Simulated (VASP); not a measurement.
# What goes wrong when ScGa3 is relaxed with a bad input

Aim: see how common mistakes in a VASP relaxation show up, on ScGa3. The starting structure is a measured crystal structure from the Crystallography Open Database. The first relaxation on each setting starts from this cell expanded by 3 % in volume.

Calculated with VASP 6.6.1; Kohn-Sham DFT with plane waves and PAW; PBEsol.

## (1) The structure

The structure is cubic, space group Pm-3m (No. 221). Conventional cell: a = 4.095 Å, b = 4.095 Å, c = 4.095 Å, α = 90.00°, β = 90.00°, γ = 90.00°. Ga has 8 Ga at 2.90 Å and 4 Sc at 2.90 Å nearest. Nearest to Sc lie 12 Ga at 2.90 Å. Farther neighbours are not listed.

As a file:

```cif
data_structure
_symmetry_space_group_name_H-M 'P 1'
_symmetry_Int_Tables_number 1
_cell_length_a 4.0950
_cell_length_b 4.0950
_cell_length_c 4.0950
_cell_angle_alpha 90.000
_cell_angle_beta 90.000
_cell_angle_gamma 90.000
_cell_volume 68.67
loop_
_atom_site_label
_atom_site_type_symbol
_atom_site_fract_x
_atom_site_fract_y
_atom_site_fract_z
_atom_site_occupancy
Ga1 Ga 0.50000 0.50000 0.00000 1
Ga2 Ga 0.50000 0.00000 0.50000 1
Ga3 Ga 0.00000 0.50000 0.50000 1
Sc4 Sc 0.00000 0.00000 0.00000 1
```

## (2) Reference relaxation

This run starts from the cell of an earlier relaxation, which isn't shown; the restart sets up the plane waves anew.

The input, INCAR:

```
SYSTEM = ScGa3
PREC = Accurate
ENCUT = 450
EDIFF = 1E-06
NELM = 100
ISMEAR = 1
SIGMA = 0.15
LREAL = .FALSE.
ALGO = Normal
GGA = PS
NBANDS = 31
LASPH = .TRUE.
LORBIT = 11
LWAVE = .FALSE.
LCHARG = .FALSE.
KPAR = 8
IBRION = 2
NSW = 50
ISIF = 3
EDIFFG = -0.006
```

The input, POSCAR:

```
ScGa3
1.0
    4.0502665639      0.0000000000      0.0000000000
    0.0000000000      4.0502665639      0.0000000000
    0.0000000000      0.0000000000      4.0502665639
Ga Sc
3 1
Direct
    0.5000000000      0.5000000000      0.0000000000
    0.5000000000      0.0000000000      0.5000000000
    0.0000000000      0.5000000000      0.5000000000
    0.0000000000      0.0000000000      0.0000000000
```

The input, KPOINTS:

```
Automatic mesh
0
Gamma
10 10 10
0 0 0
```

The projector-augmented-wave data sets are Ga_d and Sc_sv (PBE family, release 64).

The run is started by

```sh
$ mpirun -np 8 vasp_std
```

The program printed:

```text
[banner, memory and clock lines left out]
running    8 mpi-ranks, on    1 nodes
 distrk:  each k-point on    1 cores,    8 groups
 distr:  one band on    1 cores,    1 groups

 POSCAR found type information on POSCAR GaSc
 POSCAR found :  2 types and       4 ions
|                                                                             |
|           W    W    AA    RRRRR   N    N  II  N    N   GGGG   !!!           |
|           W    W   A  A   R    R  NN   N  II  NN   N  G    G  !!!           |
|           W    W  A    A  R    R  N N  N  II  N N  N  G       !!!           |
|           W WW W  AAAAAA  RRRRR   N  N N  II  N  N N  G  GGG   !            |
|           WW  WW  A    A  R   R   N   NN  II  N   NN  G    G                |
|           W    W  A    A  R    R  N    N  II  N    N   GGGG   !!!           |
|                                                                             |
|     For optimal performance we recommend to set                             |
|       NCORE = 2 up to number-of-cores-per-socket                            |
|     NCORE specifies how many cores store one orbital (NPAR=cpu/NCORE).      |
|     This setting can greatly improve the performance of VASP for DFT.       |
|     The default, NCORE=1 might be grossly inefficient on modern             |
|     multi-core architectures or massively parallel machines. Do your        |
|     Unfortunately you need to use the default for GW and RPA                |
|     calculations (for HF NCORE is supported but not extensively tested      |
|     yet).                                                                   |
|                                                                             |

|                                                                             |
|               ----> ADVICE to this user running VASP <----                  |
|                                                                             |
|     You enforced a specific xc type in the INCAR file but a different       |
|     [... a line on the potential file left out ...]
|     I HOPE YOU KNOW WHAT YOU ARE DOING!                                     |
|                                                                             |

 LDA part: xc-table for (Slater+PW92), standard interpolation
 POSCAR, INCAR and KPOINTS ok, starting setup
 FFT: planning ... GRIDC
 FFT: planning ... GRID_SOFT
 FFT: planning ... GRID
 WAVECAR not read
 entering main loop
       N       E                     dE             d eps       ncg     rms          rms(c)
DAV:   1     0.389075084831E+03    0.38908E+03   -0.21637E+04  3511   0.261E+03
DAV:   2     0.233471476528E+02   -0.36573E+03   -0.35843E+03  3472   0.593E+02
DAV:   3    -0.186763638242E+02   -0.42024E+02   -0.41308E+02  4324   0.172E+02
DAV:   4    -0.199961743751E+02   -0.13198E+01   -0.12684E+01  4407   0.311E+01
DAV:   5    -0.200360257872E+02   -0.39851E-01   -0.39834E-01  4583   0.588E+00    0.891E+00
DAV:   6    -0.189631339798E+02    0.10729E+01   -0.36424E+00  4670   0.162E+01    0.294E+00
DAV:   7    -0.188873956961E+02    0.75738E-01   -0.16879E-01  4050   0.409E+00    0.163E+00
DAV:   8    -0.188626814914E+02    0.24714E-01   -0.55489E-02  4656   0.174E+00    0.209E-01
DAV:   9    -0.188619607438E+02    0.72075E-03   -0.74721E-03  4015   0.102E+00    0.653E-02
DAV:  10    -0.188619210987E+02    0.39645E-04   -0.64820E-04  4807   0.284E-01    0.406E-02
DAV:  11    -0.188619040100E+02    0.17089E-04   -0.17477E-04  4623   0.155E-01    0.615E-03
DAV:  12    -0.188619048888E+02   -0.87878E-06   -0.11180E-05  4363   0.317E-02    0.155E-03
DAV:  13    -0.188619049784E+02   -0.89568E-07   -0.82499E-07  2368   0.937E-03
   1 F= -.18861905E+02 E0= -.18861809E+02  d E =-.188619E+02
 curvature:   0.00 expect dE= 0.000E+00 dE for cont linesearch  0.000E+00
 trial: gam= 0.00000 g(F)=  0.000E+00 g(S)=  0.169E-04 ort = 0.000E+00 (trialstep = 0.100E+01)
 search vector abs. value=  0.169E-04
 reached required accuracy - stopping structural energy minimisation
```

Run time: 8.8 s. Hardware: 8 MPI ranks of Intel Xeon 6975P-C (Granite Rapids), shared host; peak memory 1.7 GiB; 65 s of CPU time.

The logs omit lines about the potential files and the build; timing stands in the text.

OUTCAR, selected parts (step 2):

```text
ion  position               nearest neighbor table
   1  0.500  0.500  0.000-   2 2.86   3 2.86   4 2.86   2 2.86   3 2.86   2 2.86   4 2.86   2 2.86
                             3 2.86   4 2.86   3 2.86   4 2.86
   2  0.500  0.000  0.500-   1 2.86   3 2.86   4 2.86   1 2.86   4 2.86   1 2.86   3 2.86   1 2.86
                             3 2.86   4 2.86   4 2.86   3 2.86
   3  0.000  0.500  0.500-   1 2.86   2 2.86   4 2.86   1 2.86   4 2.86   2 2.86   4 2.86   4 2.86
                             1 2.86   2 2.86   1 2.86   2 2.86
   4  0.000  0.000  0.000-   1 2.86   2 2.86   3 2.86   2 2.86   3 2.86   1 2.86   3 2.86   3 2.86
                             1 2.86   2 2.86   2 2.86   1 2.86

  LATTYP: Found a simple cubic cell.
 ALAT       =     4.0502665639

 Subroutine GETGRP returns: Found 48 space group operations
 (whereof 48 operations were pure point group operations)

The static configuration has the point symmetry O_h .

 Found     56 irreducible k-points:

   k-points           NKPTS =     56   k-points in BZ     NKDIM =     56   number of bands    NBANDS=     31

   dimension x,y,z NGX =    28 NGY =   28 NGZ =   28
   dimension x,y,z NGXF=    56 NGYF=   56 NGZF=   56

   ENCUT  =  450.0 eV  33.07 Ry    5.75 a.u.   7.01  7.01  7.01*2*pi/ulx,y,z

   NELECT =      50.0000    total number of electrons

 k-points in reciprocal lattice and weights: Automatic mesh
   0.00000000  0.00000000  0.00000000       0.001
   0.10000000  0.00000000  0.00000000       0.006
   0.20000000  0.00000000  0.00000000       0.006
   0.30000000  0.00000000  0.00000000       0.006
   0.40000000  0.00000000  0.00000000       0.006
   0.50000000  0.00000000  0.00000000       0.003
   0.10000000  0.10000000  0.00000000       0.012
   0.20000000  0.10000000  0.00000000       0.024
   0.30000000  0.10000000  0.00000000       0.024
[...]
0.50000000  0.50000000  0.40000000       0.006
   0.50000000  0.50000000  0.50000000       0.001

 average (electrostatic) potential at core
       1 -63.5522       2 -63.5522       3 -63.5522       4 -43.8348

 E-fermi :   6.6613

 k-point     1 :       0.0000    0.0000    0.0000
  band No.  band energies     occupation
    ...
     21       3.4266      2.00000
     22       3.4266      2.00000
     23       4.5820      2.00000
     24       4.5820      2.00000
     25       4.5820      2.00000
     26       8.3995     -0.00000
     27       8.3995     -0.00000
     28       8.3995     -0.00000
     29       9.6969      0.00000
     30      10.3164      0.00000
    ...

 k-point     2 :       0.1000    0.0000    0.0000
  band No.  band energies     occupation
    ...
     21       2.5890      2.00000
     22       3.5049      2.00000
     23       4.6133      2.00000
     24       4.6133      2.00000
     25       5.2572      2.00000
     26       8.3128     -0.00000
     27       8.3128     -0.00000
     28       8.4096     -0.00000
     29       9.5973     -0.00000
     30       9.9610      0.00000
    ...

 k-point     3 :       0.2000    0.0000    0.0000
  band No.  band energies     occupation
    ...
     21       1.3276      2.00000
     22       3.7406      2.00000
     23       4.6927      2.00000
     24       4.6927      2.00000
     25       6.1313      2.00001
     26       8.1494     -0.00000
     27       8.1494     -0.00000
     28       8.4365     -0.00000
     29       8.4488     -0.00000
     30      10.1504      0.00000
    ...

  Total       -0.0216231     -0.0216231     -0.0216231     -0.0000000      0.0000000     -0.0000000
  in kB       -0.5214088     -0.5214088     -0.5214088     -0.0000000      0.0000000     -0.0000000
  external PRESSURE =      -0.5214088 kB  Pullay stress =       0.0000000 kB

  energy-cutoff  :      450.00
  volume of cell :       66.44
      direct lattice vectors                 reciprocal lattice vectors
     4.050266564  0.000000000  0.000000000     0.246897330  0.000000000  0.000000000
     0.000000000  4.050266564  0.000000000     0.000000000  0.246897330  0.000000000
     0.000000000  0.000000000  4.050266564     0.000000000  0.000000000  0.246897330

 POSITION                                       TOTAL-FORCE (eV/Angst)
 -----------------------------------------------------------------------------------
      2.02513      2.02513      0.00000         0.000000      0.000000      0.000000
      2.02513      0.00000      2.02513         0.000000      0.000000      0.000000
      0.00000      2.02513      2.02513         0.000000      0.000000      0.000000
      0.00000      0.00000      0.00000         0.000000      0.000000      0.000000
 -----------------------------------------------------------------------------------
    total drift:                                0.000000      0.000000      0.000000

  FREE ENERGIE OF THE ION-ELECTRON SYSTEM (eV)
  ---------------------------------------------------
  free  energy   TOTEN  =       -18.8619049784 eV

  energy  without entropy=      -18.8616173473  energy(sigma->0) =      -18.86180910

 reached required accuracy - stopping structural energy minimisation

 total charge
# of ion       s       p       d       tot
------------------------------------------
    1        0.943   0.760   9.966  11.669
    2        0.943   0.760   9.966  11.669
    3        0.943   0.760   9.966  11.669
    4        2.178   6.135   1.261   9.573
--------------------------------------------------
tot          5.006   8.414  31.159  44.579

[... 3 further parts left out ...]
```

CONTCAR:

```
ScGa3
   1.00000000000000
     4.0502665639000002    0.0000000000000000    0.0000000000000000
     0.0000000000000000    4.0502665639000002    0.0000000000000000
     0.0000000000000000    0.0000000000000000    4.0502665639000002
  Ga              Sc
     3     1
Direct
     0.5000000000000000    0.5000000000000000    0.0000000000000000
     0.5000000000000000    0.0000000000000000    0.5000000000000000
     0.0000000000000000    0.5000000000000000    0.5000000000000000
     0.0000000000000000    0.0000000000000000    0.0000000000000000
```

The PAW data sets were made with PBE, which is usual practice but a small mismatch for other functionals. The run keeps the 48 symmetry operations of its start, so it cannot find a distortion of lower symmetry.

The reference relaxation ends at 16.611 Å³ an atom.

## (3) Relaxation with a smearing far too wide

A slip made on purpose: a smearing far too wide. Against step 2 the input has ISMEAR = 0 and SIGMA = 2 (also changed: NELM).

INCAR, as its differences from that of step 2:

```diff
@@ -4,5 +4,5 @@
 EDIFF = 1E-06
-NELM = 100
-ISMEAR = 1
-SIGMA = 0.15
+NELM = 60
+ISMEAR = 0
+SIGMA = 2
 LREAL = .FALSE.
```

The input, POSCAR:

```
ScGa3
1.0
    4.1355471914      0.0000000000      0.0000000000
    0.0000000000      4.1355471914      0.0000000000
    0.0000000000      0.0000000000      4.1355471914
Ga Sc
3 1
Direct
    0.5000000000      0.5000000000      0.0000000000
    0.5000000000      0.0000000000      0.5000000000
    0.0000000000      0.5000000000      0.5000000000
    0.0000000000      0.0000000000      0.0000000000
```

KPOINTS is that of step 2.

The run is started by

```sh
$ mpirun -np 8 vasp_std
```

The program printed:

```text
[banner, memory and clock lines left out]
running    8 mpi-ranks, on    1 nodes
[...]
[... a notice as in an earlier step ...]

 [... a notice as in an earlier step ...]

 LDA part: xc-table for (Slater+PW92), standard interpolation
 POSCAR, INCAR and KPOINTS ok, starting setup
[...]
entering main loop
       N       E                     dE             d eps       ncg     rms          rms(c)
DAV:   1     0.399780390650E+03    0.39978E+03   -0.21806E+04  3496   0.258E+03
DAV:   2     0.244497733678E+02   -0.37533E+03   -0.36788E+03  3495   0.603E+02
DAV:   3    -0.199751082405E+02   -0.44425E+02   -0.43470E+02  4247   0.175E+02
DAV:   4    -0.216145230926E+02   -0.16394E+01   -0.15794E+01  4365   0.329E+01
[...]
DAV:  11    -0.205955027443E+02    0.11871E-03   -0.85699E-04  4666   0.246E-01    0.118E-02
DAV:  12    -0.205955027943E+02   -0.50016E-07   -0.43994E-05  4922   0.529E-02    0.281E-03
DAV:  13    -0.205955034465E+02   -0.65220E-06   -0.31953E-06  3304   0.986E-03
[...]
|                                                                             |
|               ----> ADVICE to this user running VASP <----                  |
|                                                                             |
|     Your highest band is occupied at some k-points! Unless you are          |
|     performing a calculation for an insulator or semiconductor, without     |
|     unoccupied bands, you have included TOO FEW BANDS!! Please increase     |
|     the parameter NBANDS in file INCAR to ensure that the highest band      |
|     is unoccupied at all k-points. It is always recommended to include      |
|     a few unoccupied bands to accelerate the convergence of                 |
|     molecular-dynamics runs (even for insulators or semiconductors),        |
|     since the presence of unoccupied bands improves wavefunction            |
|     prediction and helps to suppress 'band-crossings'.                      |
|                                                                             |

   2 F= -.20596408E+02 E0= -.18632310E+02  d E =-.904249E-03
 trial-energy change:   -0.000904  1 .order   -0.000999   -0.002081    0.000083
 step:   0.9490(harm=  0.9617)  dis= 0.00000  next Energy=   -20.596410 (dE=-0.906E-03)
 reached required accuracy - stopping structural energy minimisation
```

It took 21 s on 8 MPI ranks; peak memory 1.8 GiB.

From OUTCAR (step 3):

```text
  Total       -0.0095445     -0.0095445     -0.0095445      0.0000000      0.0000000     -0.0000000
  in kB       -0.2143384     -0.2143384     -0.2143384      0.0000000      0.0000000     -0.0000000
  external PRESSURE =      -0.2143384 kB  Pullay stress =       0.0000000 kB

 POSITION                                       TOTAL-FORCE (eV/Angst)
 -----------------------------------------------------------------------------------
      2.07375      2.07375      0.00000        -0.000000     -0.000000      0.000000
      2.07375     -0.00000      2.07375         0.000000      0.000000      0.000000
      0.00000      2.07375      2.07375         0.000000      0.000000      0.000000
      0.00000      0.00000      0.00000        -0.000000     -0.000000      0.000000
 -----------------------------------------------------------------------------------
    total drift:                                0.000000      0.000000     -0.000000

  FREE ENERGIE OF THE ION-ELECTRON SYSTEM (eV)
  ---------------------------------------------------
  free  energy   TOTEN  =       -20.5964076957 eV

  energy  without entropy=      -16.6682132462  energy(sigma->0) =      -18.63231047

[... 2 parts as in an earlier step ...]

[... 2 further parts left out ...]
[key lines of the parts left out:]
E-fermi :   5.9165
```

With a smearing far too wide the cell ends at 17.836 Å³ an atom, +7.38 % from the reference.

## (4) Relaxation with low precision and a small cutoff

A slip made on purpose: low precision and a small cutoff. Against step 2 the input has PREC = Low and ENCUT = 230 (also changed: NELM).

INCAR, as its differences from that of step 3:

```diff
@@ -1,8 +1,8 @@
 SYSTEM = ScGa3
-PREC = Accurate
-ENCUT = 450
+PREC = Low
+ENCUT = 230
 EDIFF = 1E-06
 NELM = 60
-ISMEAR = 0
-SIGMA = 2
+ISMEAR = 1
+SIGMA = 0.15
 LREAL = .FALSE.
```

POSCAR is that of step 3.

KPOINTS is that of step 3.

The run is started by

```sh
$ mpirun -np 8 vasp_std
```

The program printed:

```text
[... set-up lines as in an earlier step ...]
 entering main loop
       N       E                     dE             d eps       ncg     rms          rms(c)
DAV:   1     0.275744784953E+03    0.27574E+03   -0.15354E+04  3582   0.162E+03
DAV:   2     0.580709891485E+01   -0.26994E+03   -0.26433E+03  3556   0.427E+02
DAV:   3    -0.192795015413E+02   -0.25087E+02   -0.24675E+02  4164   0.115E+02
DAV:   4    -0.198789507855E+02   -0.59945E+00   -0.59601E+00  4026   0.197E+01
[...]
DAV:  11    -0.185587462249E+02    0.19345E-04   -0.16289E-04  4465   0.118E-01    0.664E-03
DAV:  12    -0.185587462195E+02    0.53669E-08   -0.12706E-05  4302   0.276E-02    0.329E-03
DAV:  13    -0.185587458961E+02    0.32337E-06   -0.12505E-06  2768   0.869E-03
   1 F= -.18558746E+02 E0= -.18557865E+02  d E =-.185587E+02
[... from here on, the cycles between the ionic steps are left out ...]
   2 F= -.17587908E+02 E0= -.17589244E+02  d E =0.970838E+00
[...]
DAV:   1    -0.434069944631E+02   -0.25819E+02   -0.50161E+02  3486   0.353E+02BRMIX: very serious problems
[...]
BRMIX: very serious problems
[...]
BRMIX: very serious problems
   3 F= -.19138622E+02 E0= -.19138336E+02  d E =-.579876E+00
   4 F= -.19139325E+02 E0= -.19139017E+02  d E =-.580579E+00
[...]
reached required accuracy - stopping structural energy minimisation
```

It took 12 s on 8 MPI ranks; peak memory 1.1 GiB.

Parts of OUTCAR (step 4):

```text
  Total       -0.0021897     -0.0021897     -0.0021897      0.0000000     -0.0000000      0.0000000
  in kB       -0.0565543     -0.0565543     -0.0565543      0.0000000     -0.0000000      0.0000000
  external PRESSURE =      -0.0565543 kB  Pullay stress =       0.0000000 kB

 POSITION                                       TOTAL-FORCE (eV/Angst)
 -----------------------------------------------------------------------------------
      1.97930      1.97930     -0.00000         0.000000     -0.000000      0.000000
      1.97930      0.00000      1.97930        -0.000000      0.000000      0.000000
     -0.00000      1.97930      1.97930        -0.000000      0.000000      0.000000
      0.00000      0.00000      0.00000         0.000000     -0.000000      0.000000
 -----------------------------------------------------------------------------------
    total drift:                                0.000000      0.000000      0.000000

  FREE ENERGIE OF THE ION-ELECTRON SYSTEM (eV)
  ---------------------------------------------------
  free  energy   TOTEN  =       -19.1393251429 eV

  energy  without entropy=      -19.1383998702  energy(sigma->0) =      -19.13901672

[... 2 parts as in an earlier step ...]

[... 2 further parts left out ...]
[key lines of the parts left out:]
E-fermi :   7.3538
```

With low precision and a small cutoff the cell ends at 15.508 Å³ an atom, -6.64 % from the reference.

[end of part 1 of 2]

[Lines on the potential files, build, host, timing and source positions are cut from VASP's logs without a mark.]

[Logs are printed without paths, hosts, clocks, repeated set-up lines and the standing remarks that a program may print on its own settings, such as how far it seeks lower states.]

[Hosts, paths, dates, database ids (printed as entryN), source tags and the programs' standing remarks are cut or masked in the printed files.]
